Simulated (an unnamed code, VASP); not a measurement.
**Cross-check of HfO2 between VASP and the unnamed code**

One calculation is typed for both programs; each brings its own data sets and cutoff. How far apart do they land? The cell is taken from a series of VASP runs on this material, whose earlier steps may have relaxed, scaled or displaced it; both programs get it as it stands.

Calculated with the unnamed code; plane waves, with VASP 6.6.1 beside it; elastic constants at PBEsol and zone-centre phonons at PBEsol.

## (1) The structure

Symmetry: Fm-3m, No. 225, cubic system. Conventional cell: a = 5.020 Å, b = 5.020 Å, c = 5.020 Å, α = 90.00°, β = 90.00°, γ = 90.00°. Nearest to Hf lie 8 O at 2.17 Å. Nearest to O lie 4 Hf at 2.17 Å. Farther neighbours and most contacts between anions are not listed.

Coordinates:

```cif
data_structure
_symmetry_space_group_name_H-M 'Fm-3m'
_symmetry_Int_Tables_number 225
_cell_length_a 5.0197
_cell_length_b 5.0197
_cell_length_c 5.0197
_cell_angle_alpha 90.000
_cell_angle_beta 90.000
_cell_angle_gamma 90.000
_cell_volume 126.48
loop_
_atom_site_label
_atom_site_type_symbol
_atom_site_symmetry_multiplicity
_atom_site_Wyckoff_symbol
_atom_site_fract_x
_atom_site_fract_y
_atom_site_fract_z
_atom_site_occupancy
Hf1 Hf 4 a 0.00000 0.00000 0.00000 1
O1 O 8 c 0.25000 0.25000 0.75000 1
```

## (2) the unnamed code: elastic constants, PBEsol

The unnamed code runs on its default PAW (the set named soft_2) files.

Elastic constants are differences of stresses under small strains, so they test the stress and the mesh.

Input file input.yaml:

```yaml
crystal:
  lattice:
    - [0.0, 2.5098606959, 2.5098606959]
    - [2.5098606959, 0.0, 2.5098606959]
    - [2.5098606959, 2.5098606959, 0.0]
  atoms:
    - { symbol: Hf, position: [0.0, 0.0, 0.0] }
    - { symbol: O, position: [0.75, 0.75, 0.75] }
    - { symbol: O, position: [0.25, 0.25, 0.25] }
hamiltonian:
  xc: pbesol
  pseudopotentials: { kind: paw }
kpoints:
  mp_grid: { grid: [10, 10, 10] }
scf:
  occupations: { method: gaussian, width: 0.03 }
elastic:
  mode: relaxed_ion
  stencil: two_point
output:
  forces: true
  stress: true
```

Started as:

```bash
$ dft run input.yaml --threads 4 --pin off --max-ram 9216MiB --backend cpu --events-out ev --progress --plain --runs-dir out
```

Numbers of over 12 decimals in the logs are rounded to 6 here.

The log of the run:

```text
Engine: dft, aarch64-unknown-linux-gnu
Pseudopotentials: kind: paw
Pseudopotential: Hf, paw, valence charge 26, recommended cutoff 420 eV (normal), Hf.paw
Pseudopotential: O, paw, valence charge 6, recommended cutoff 420 eV (normal), O.paw
Functional definition: PBEsol
  exchange = pbesol_x
  correlation = pbesol_c
Crystal: 3 atoms, lattice volume = 31.621 Å³
Basis set: ecut = 420 eV, 609 PW (Γ), exchange–correlation on 48×48×48 points (8 copies of the dense FFT grid, shifted against one another)
Bands: 23, of which v1, the nominal top of the filled ones, is band 19 counted from 1 (18 counted from 0)
Symmetry: 48 space group operations
Space group: Fm-3m (ITA 225), of the structure as read, at distance tolerance 3.2e-5 Å
k-points: 47 of 1000
Non-local potential: Hf, projectors of the file, l = 0: 3, l = 1: 2, l = 2: 2, l = 3: 3
Non-local potential: O, projectors of the file, l = 0: 2, l = 1: 2, l = 2: 1
PAW form: soft (Blöchl's): semilocal exchange-correlation on the pseudo side does not see the compensation charge
PAW frozen core: Hf, regenerated for the run's functional, and the local potential with it (the file was generated under x = pbe(κ = 0.804, μ = 0.219515), c = pbe(β = 0.066725))
PAW frozen core: O, regenerated for the run's functional, and the local potential with it (the file was generated under x = pbe(κ = 0.804, μ = 0.219515), c = pbe(β = 0.066725))
PAW one-centre angular grid: Hf, 590 points (default); XC on 64 Gauss nodes
PAW one-centre angular grid: O, 110 points (default); XC on 64 Gauss nodes
Initial density: superposition of atomic densities (neutral atoms: chi_scale 0, normalization atom), corrected by the library's trained network
Initial wavefunctions: pseudopotential atomic-orbital guess
Functional: x = pbesol(κ = 0.804, μ = 0.123457), c = pbesol(β = 0.046)
SCF iter   1: F=—  HF=-16725.086472 eV  |F-HF|=—  |Δ(HF+E_count)|=         —  Δρ=1.71e-2  dr2=7.17e-2  ethr=1.77e-3  ⟨swp⟩=5.0  Hψ=4028  notcnv=0
preconditioner: auto → none  [insulator: Δε(μ)=3.526 eV  Ē_g=18.270 eV  σ=0.030 eV  W_gap=1.00  n_scr=14 (ndim 8)  ℏωp=39.6 eV  f_vac=0.061  D(μ)=0.00/eV (n_scr^D=0)  ε∞_Penn≈5.7]
SCF iter   2: F=—  HF=-16725.074941 eV  |F-HF|=—  |Δ(HF+E_count)|=   1.15e-2  Δρ=1.00e-2  dr2=2.57e-2  ethr=1.89e-4  ⟨swp⟩=2.0  Hψ=2344  notcnv=0
SCF iter   3: F=—  HF=-16725.067869 eV  |F-HF|=—  |Δ(HF+E_count)|=   7.07e-3  Δρ=1.36e-3  dr2=2.35e-4  ethr=6.76e-5  ⟨swp⟩=2.0  Hψ=1934  notcnv=0
SCF iter   4: F=—  HF=-16725.067956 eV  |F-HF|=—  |Δ(HF+E_count)|=   8.79e-5  Δρ=5.45e-4  dr2=2.84e-5  ethr=6.18e-7  ⟨swp⟩=2.7  Hψ=1975  notcnv=0
SCF iter   5: F=—  HF=-16725.067953 eV  |F-HF|=—  |Δ(HF+E_count)|=   3.53e-6  Δρ=1.20e-4  dr2=1.39e-6  ethr=7.47e-8  ⟨swp⟩=2.7  Hψ=2047  notcnv=0
SCF iter   6: F=—  HF=-16725.067956 eV  |F-HF|=—  |Δ(HF+E_count)|=   2.72e-6  Δρ=7.87e-6  dr2=8.87e-9  ethr=3.65e-9  ⟨swp⟩=2.4  Hψ=1847  notcnv=0
SCF iter   7: F=—  HF=-16725.067956 eV  |F-HF|=—  |Δ(HF+E_count)|=   4.97e-9  Δρ=8.53e-7  dr2=1.10e-10  ethr=2.34e-11  ⟨swp⟩=2.0  Hψ=1928  notcnv=0
SCF iter   8: F=—  HF=-16725.067956 eV  |F-HF|=—  |Δ(HF+E_count)|=  2.00e-10  Δρ=9.25e-8  dr2=1.27e-12  ethr=2.90e-13 (applied; sched 1.00e-12)  ⟨swp⟩=2.0  Hψ=1845  notcnv=0
SCF iter   9: F=-16725.067956 eV  HF=-16725.067956 eV  |F-HF|=7.28e-12  |Δ(HF+E_count)|=  7.28e-12  Δρ=1.01e-8  dr2=1.87e-14  ethr=1.00e-12  ⟨swp⟩=4.9  Hψ=4369  notcnv=0
SCF 1 converged in 9 iterations: F = -16725.067956 eV  dr2 = 1.87e-14
  greatest PAW one-centre occupation: 0.999 electrons in one spin orbital (limit 2), on the Hf atom at site 0 (counted from 0), in its partial waves of l = 3
Crystal: 3 atoms, lattice volume = 31.558 Å³
Symmetry: 16 space group operations
k-points: 102 of 1000
Initial density: handed on by an earlier stage of this run
Initial wavefunctions: those handed on with the density
iter 1 solved again at ethr=7.82e-8 eV; its pass at ethr=3.10e-3 eV (dr2=2.97e-5 eV) is discarded
SCF iter   1: F=—  HF=-16725.066258 eV  |F-HF|=—  |Δ(HF+E_count)|=         —  Δρ=3.41e-4  dr2=2.39e-5  ethr=7.82e-8  ⟨swp⟩=2.1  Hψ=12383  notcnv=0
preconditioner: auto → none  [insulator: Δε(μ)=3.712 eV  Ē_g=18.337 eV  σ=0.030 eV  W_gap=1.00  n_scr=14 (ndim 8)  ℏωp=39.7 eV  f_vac=0.061  D(μ)=0.00/eV (n_scr^D=0)  ε∞_Penn≈5.7]
SCF iter   2: F=—  HF=-16725.066224 eV  |F-HF|=—  |Δ(HF+E_count)|=   3.45e-5  Δρ=1.41e-4  dr2=4.01e-6  ethr=6.28e-8  ⟨swp⟩=2.0  Hψ=3873  notcnv=0
SCF iter   3: F=—  HF=-16725.066220 eV  |F-HF|=—  |Δ(HF+E_count)|=   3.42e-6  Δρ=7.87e-5  dr2=1.28e-6  ethr=1.06e-8  ⟨swp⟩=2.0  Hψ=3805  notcnv=0
SCF iter   4: F=—  HF=-16725.066222 eV  |F-HF|=—  |Δ(HF+E_count)|=   1.37e-6  Δρ=1.82e-5  dr2=4.07e-8  ethr=3.38e-9  ⟨swp⟩=2.0  Hψ=3876  notcnv=0
SCF iter   5: F=—  HF=-16725.066222 eV  |F-HF|=—  |Δ(HF+E_count)|=  4.73e-11  Δρ=7.94e-6  dr2=6.48e-9  ethr=1.07e-10  ⟨swp⟩=2.0  Hψ=4097  notcnv=0
SCF iter   6: F=—  HF=-16725.066222 eV  |F-HF|=—  |Δ(HF+E_count)|=   5.89e-9  Δρ=1.02e-6  dr2=1.17e-10  ethr=1.71e-11  ⟨swp⟩=2.0  Hψ=4146  notcnv=0
SCF iter   7: F=—  HF=-16725.066222 eV  |F-HF|=—  |Δ(HF+E_count)|=  1.27e-10  Δρ=1.12e-7  dr2=2.62e-12  ethr=3.07e-13 (applied; sched 1.00e-12)  ⟨swp⟩=2.1  Hψ=3109  notcnv=0
[...]
relax step   1: F+E_penalty+E_count = -16725.06788401 eV  Δ(F+E_penalty+E_count) = +0.000e0 eV  max|allowed force component| = 1.735e-2 eV/Å  Δτ_max = 0.0000 Å  (9 SCF iters, accepted)
[...]
relax step   2: F+E_penalty+E_count = -16725.06789857 eV  Δ(F+E_penalty+E_count) = -1.456e-5 eV  max|allowed force component| = 8.523e-7 eV/Å  Δτ_max = 0.0008 Å  (7 SCF iters, accepted)
iter 1 solved again at ethr=3.42e-12 eV; its pass at ethr=3.10e-3 eV (dr2=1.30e-9 eV) is discarded
SCF iter   1: F=—  HF=-16725.067930 eV  |F-HF|=—  |Δ(HF+E_count)|=         —  Δρ=2.65e-6  dr2=1.08e-9  ethr=3.42e-12  ⟨swp⟩=2.2  Hψ=18980  notcnv=0
SCF iter   2: F=—  HF=-16725.067899 eV  |F-HF|=—  |Δ(HF+E_count)|=   3.17e-5  Δρ=2.69e-6  dr2=1.90e-9  ethr=2.85e-12  ⟨swp⟩=3.0  Hψ=8184  notcnv=0
SCF iter   3: F=—  HF=-16725.067899 eV  |F-HF|=—  |Δ(HF+E_count)|=  4.29e-10  Δρ=1.09e-6  dr2=2.09e-10  ethr=2.85e-12  ⟨swp⟩=2.0  Hψ=6007  notcnv=0
SCF iter   4: F=—  HF=-16725.067899 eV  |F-HF|=—  |Δ(HF+E_count)|=  7.28e-12  Δρ=7.58e-7  dr2=9.36e-11  ethr=5.50e-13 (applied; sched 1.00e-12)  ⟨swp⟩=1.0  Hψ=3933  notcnv=0
SCF iter   5: F=—  HF=-16725.067899 eV  |F-HF|=—  |Δ(HF+E_count)|=  7.28e-12  Δρ=5.87e-7  dr2=5.39e-11  ethr=2.46e-13 (applied; sched 1.00e-12)  ⟨swp⟩=1.0  Hψ=3933  notcnv=0
SCF iter   6: F=—  HF=-16725.067899 eV  |F-HF|=—  |Δ(HF+E_count)|=  1.09e-11  Δρ=3.22e-7  dr2=1.54e-11  ethr=1.42e-13 (applied; sched 1.00e-12)  ⟨swp⟩=1.3  Hψ=3992  notcnv=0
SCF iter   7: F=—  HF=-16725.067899 eV  |F-HF|=—  |Δ(HF+E_count)|=  3.64e-12  Δρ=1.61e-7  dr2=4.08e-12  ethr=4.06e-14 (applied; sched 1.00e-12)  ⟨swp⟩=1.4  Hψ=4005  notcnv=0
SCF iter   8: F=—  HF=-16725.067899 eV  |F-HF|=—  |Δ(HF+E_count)|=    0.00e0  Δρ=7.54e-8  dr2=8.60e-13  ethr=1.07e-14 (applied; sched 1.00e-12)  ⟨swp⟩=2.0  Hψ=4273  notcnv=0
SCF iter   9: F=—  HF=-16725.067899 eV  |F-HF|=—  |Δ(HF+E_count)|=    0.00e0  Δρ=2.74e-8  dr2=1.15e-13  ethr=2.26e-15 (applied; sched 1.00e-12)  ⟨swp⟩=2.2  Hψ=4852  notcnv=0
SCF iter  10: F=-16725.067899 eV  HF=-16725.067899 eV  |F-HF|=3.64e-12  |Δ(HF+E_count)|=    0.00e0  Δρ=1.22e-10  dr2=4.77e-18  ethr=1.00e-12  ⟨swp⟩=4.0  Hψ=13214  notcnv=0
SCF 10 converged in 10 iterations: F = -16725.067899 eV  dr2 = 4.77e-18
SCF converged after 9 iterations
Free energy (F): -16725.067956 eV
Harris-Foulkes:  -16725.067956 eV  (|F-HF|=7.28e-12)
Internal energy: -16725.067956 eV  (E = F + TS)
E sigma→0 (E₀):  -16725.067956 eV
Fermi energy:    18.386809 eV
--- Per-component energies (eV) ---
  E_band       = 73.796072
  E_kinetic    = 773.275071
  E_local      = -5652.822124  (includes V_loc(G=0)·N_el)
  E_nonlocal   = -1140.624500
  E_hartree    = 2598.477708
  E_xc         = -444.140867
  E_vxc        = -454.074002  (∫ρ·V_xc dr)
  E_paw        = -7111.360647  (= ΣΔE_a)
  E_vpaw       = 1351.081283  (= ΣTr[D̂ρ^β])
  E_aug_tail   = 0.004918  (compensation charges beyond the density's cutoff)
  E_ewald      = -5749.199182
  E_core_change = 1.321667  (= ΣΔE_core)
  E_smearing   = -0.000000  (= −TS)
  E_closure    = -0.000000  (closes the sum)
  Σ components = -16725.067956   (vs F -16725.067956, Δ=0.00e0)
--- Forces (eV/Å), atoms counted from 1 ---
  atom   1  Hf    -0.00000000    -0.00000000     0.00000000
  atom   2  O      0.00000000     0.00000000    -0.00000000
  atom   3  O      0.00000000    -0.00000000    -0.00000000
  max |Σ_I F_I| component: 3.47e-18 eV/Å
--- Stress (GPa, compression-positive) ---
        3.908625       0.000000       0.000000
        0.000000       3.908625       0.000000
        0.000000      -0.000000       3.908625
  P = ⅓ Tr σ = 3.9086 GPa (39.086 kbar)
--- Band table (eV; the first three rows and the last of 47) ---
  k-point 0: bands = [... 15 lower, 10.8786, 15.8851, 15.8851, 15.8851, 20.3606, 20.3606, 22.3480, 27.3159]
  k-point 1: bands = [... 15 lower, 11.1854, 15.5694, 15.6774, 15.6774, 20.5762, 20.5762, 22.7650, 26.7815]
  k-point 2: bands = [... 15 lower, 11.9519, 14.8606, 15.2409, 15.2409, 20.9883, 20.9883, 23.4886, 25.9886]
  k-point 46: bands = [... 15 lower, 13.5472, 14.1372, 14.9951, 16.3292, 21.1716, 21.8388, 23.6398, 24.0426]
--- Elastic constants: 2 strain directions × 2 members + reference (group order 48) ---
  dense FFT box of the reference and of every strained cell: 24×24×24
  strains applied: 11, 23; error gains: componentwise 1.00 (the most a stress slope's error grows in a printed constant), spectral 1.73 (1 for all six strains in a standard setting)
  C = ∂σ_k/∂η_j (tension-positive GPa; Voigt order 11 22 33 23 13 12):
       597.958    122.248    122.248     -0.000     -0.000     -0.000
       122.248    597.958    122.248     -0.000     -0.000      0.000
       122.248    122.248    597.958     -0.000      0.000      0.000
         0.000     -0.000     -0.000     72.694      0.000     -0.000
        -0.000      0.000     -0.000     -0.000     72.694      0.000
         0.000     -0.000     -0.000     -0.000     -0.000     72.694
  reference stress σ⁰ (GPa):     -3.909     -3.909     -3.909     -0.000     -0.000     -0.000
  C* (energy form; C + prestress term) asymmetry max|C*_kj − C*_jk| = 2.842e-14 GPa — a small one proves nothing (zero by symmetry where the batch's group is 432, −43m or m−3m); a large one is finite-difference/SCF noise where every solve meets its electron count
  moduli (Voigt/Reuss/Hill, GPa): K = 280.82/280.82/280.82   G = 138.76/100.65/119.70   E = 314.43   ν = 0.313
  mechanically stable: yes (min eigenvalue of sym C = 72.69 GPa)
  strain η (Voigt 11):  stress-route row diagonal C_11 = 597.96 GPa, energy-path curvature d²(F+E_count+ΔE)/dδ²/Ω₀ = 597.54 GPa
         δ    σ_11 (GPa)             F (eV)   n_scf  n_hpsi   n_pw
    -2.000e-3      -5.1102      -16725.0662215       8   48350    636   relax 0 steps, max|allowed force component| 6.94e-18 eV/Å
     2.000e-3      -2.7184      -16725.0691604       7   46111    636   relax 0 steps, max|allowed force component| 6.94e-18 eV/Å
  strain η (Voigt 23):  stress-route row diagonal C_44 = 72.69 GPa, energy-path curvature d²(F+E_count+ΔE)/dδ²/Ω₀ = 74.42 GPa
         δ    σ_23 (GPa)             F (eV)   n_scf  n_hpsi   n_pw
    -2.000e-3      -0.1454      -16725.0678986      10   75184    636   relax 3 steps, max|allowed force component| 3.57e-8 eV/Å
     2.000e-3       0.1454      -16725.0678986      10   74729    636   relax 2 steps, max|allowed force component| 8.52e-7 eV/Å
```

The job ended after 17 s (4 threads of Arm Neoverse V1, shared host; peak memory 0.43 GiB; 63 s of CPU time).

[end of part 1 of 3]

[Lines on the potential files, build, host, timing and source positions are cut from VASP's logs without a mark.]

[Logs are printed without paths, hosts, clocks, repeated set-up lines and the standing remarks that a program may print on its own settings, such as how far it seeks lower states.]

[Hosts, paths, dates, database ids (printed as entryN), source tags and the programs' standing remarks are cut or masked in the printed files.]
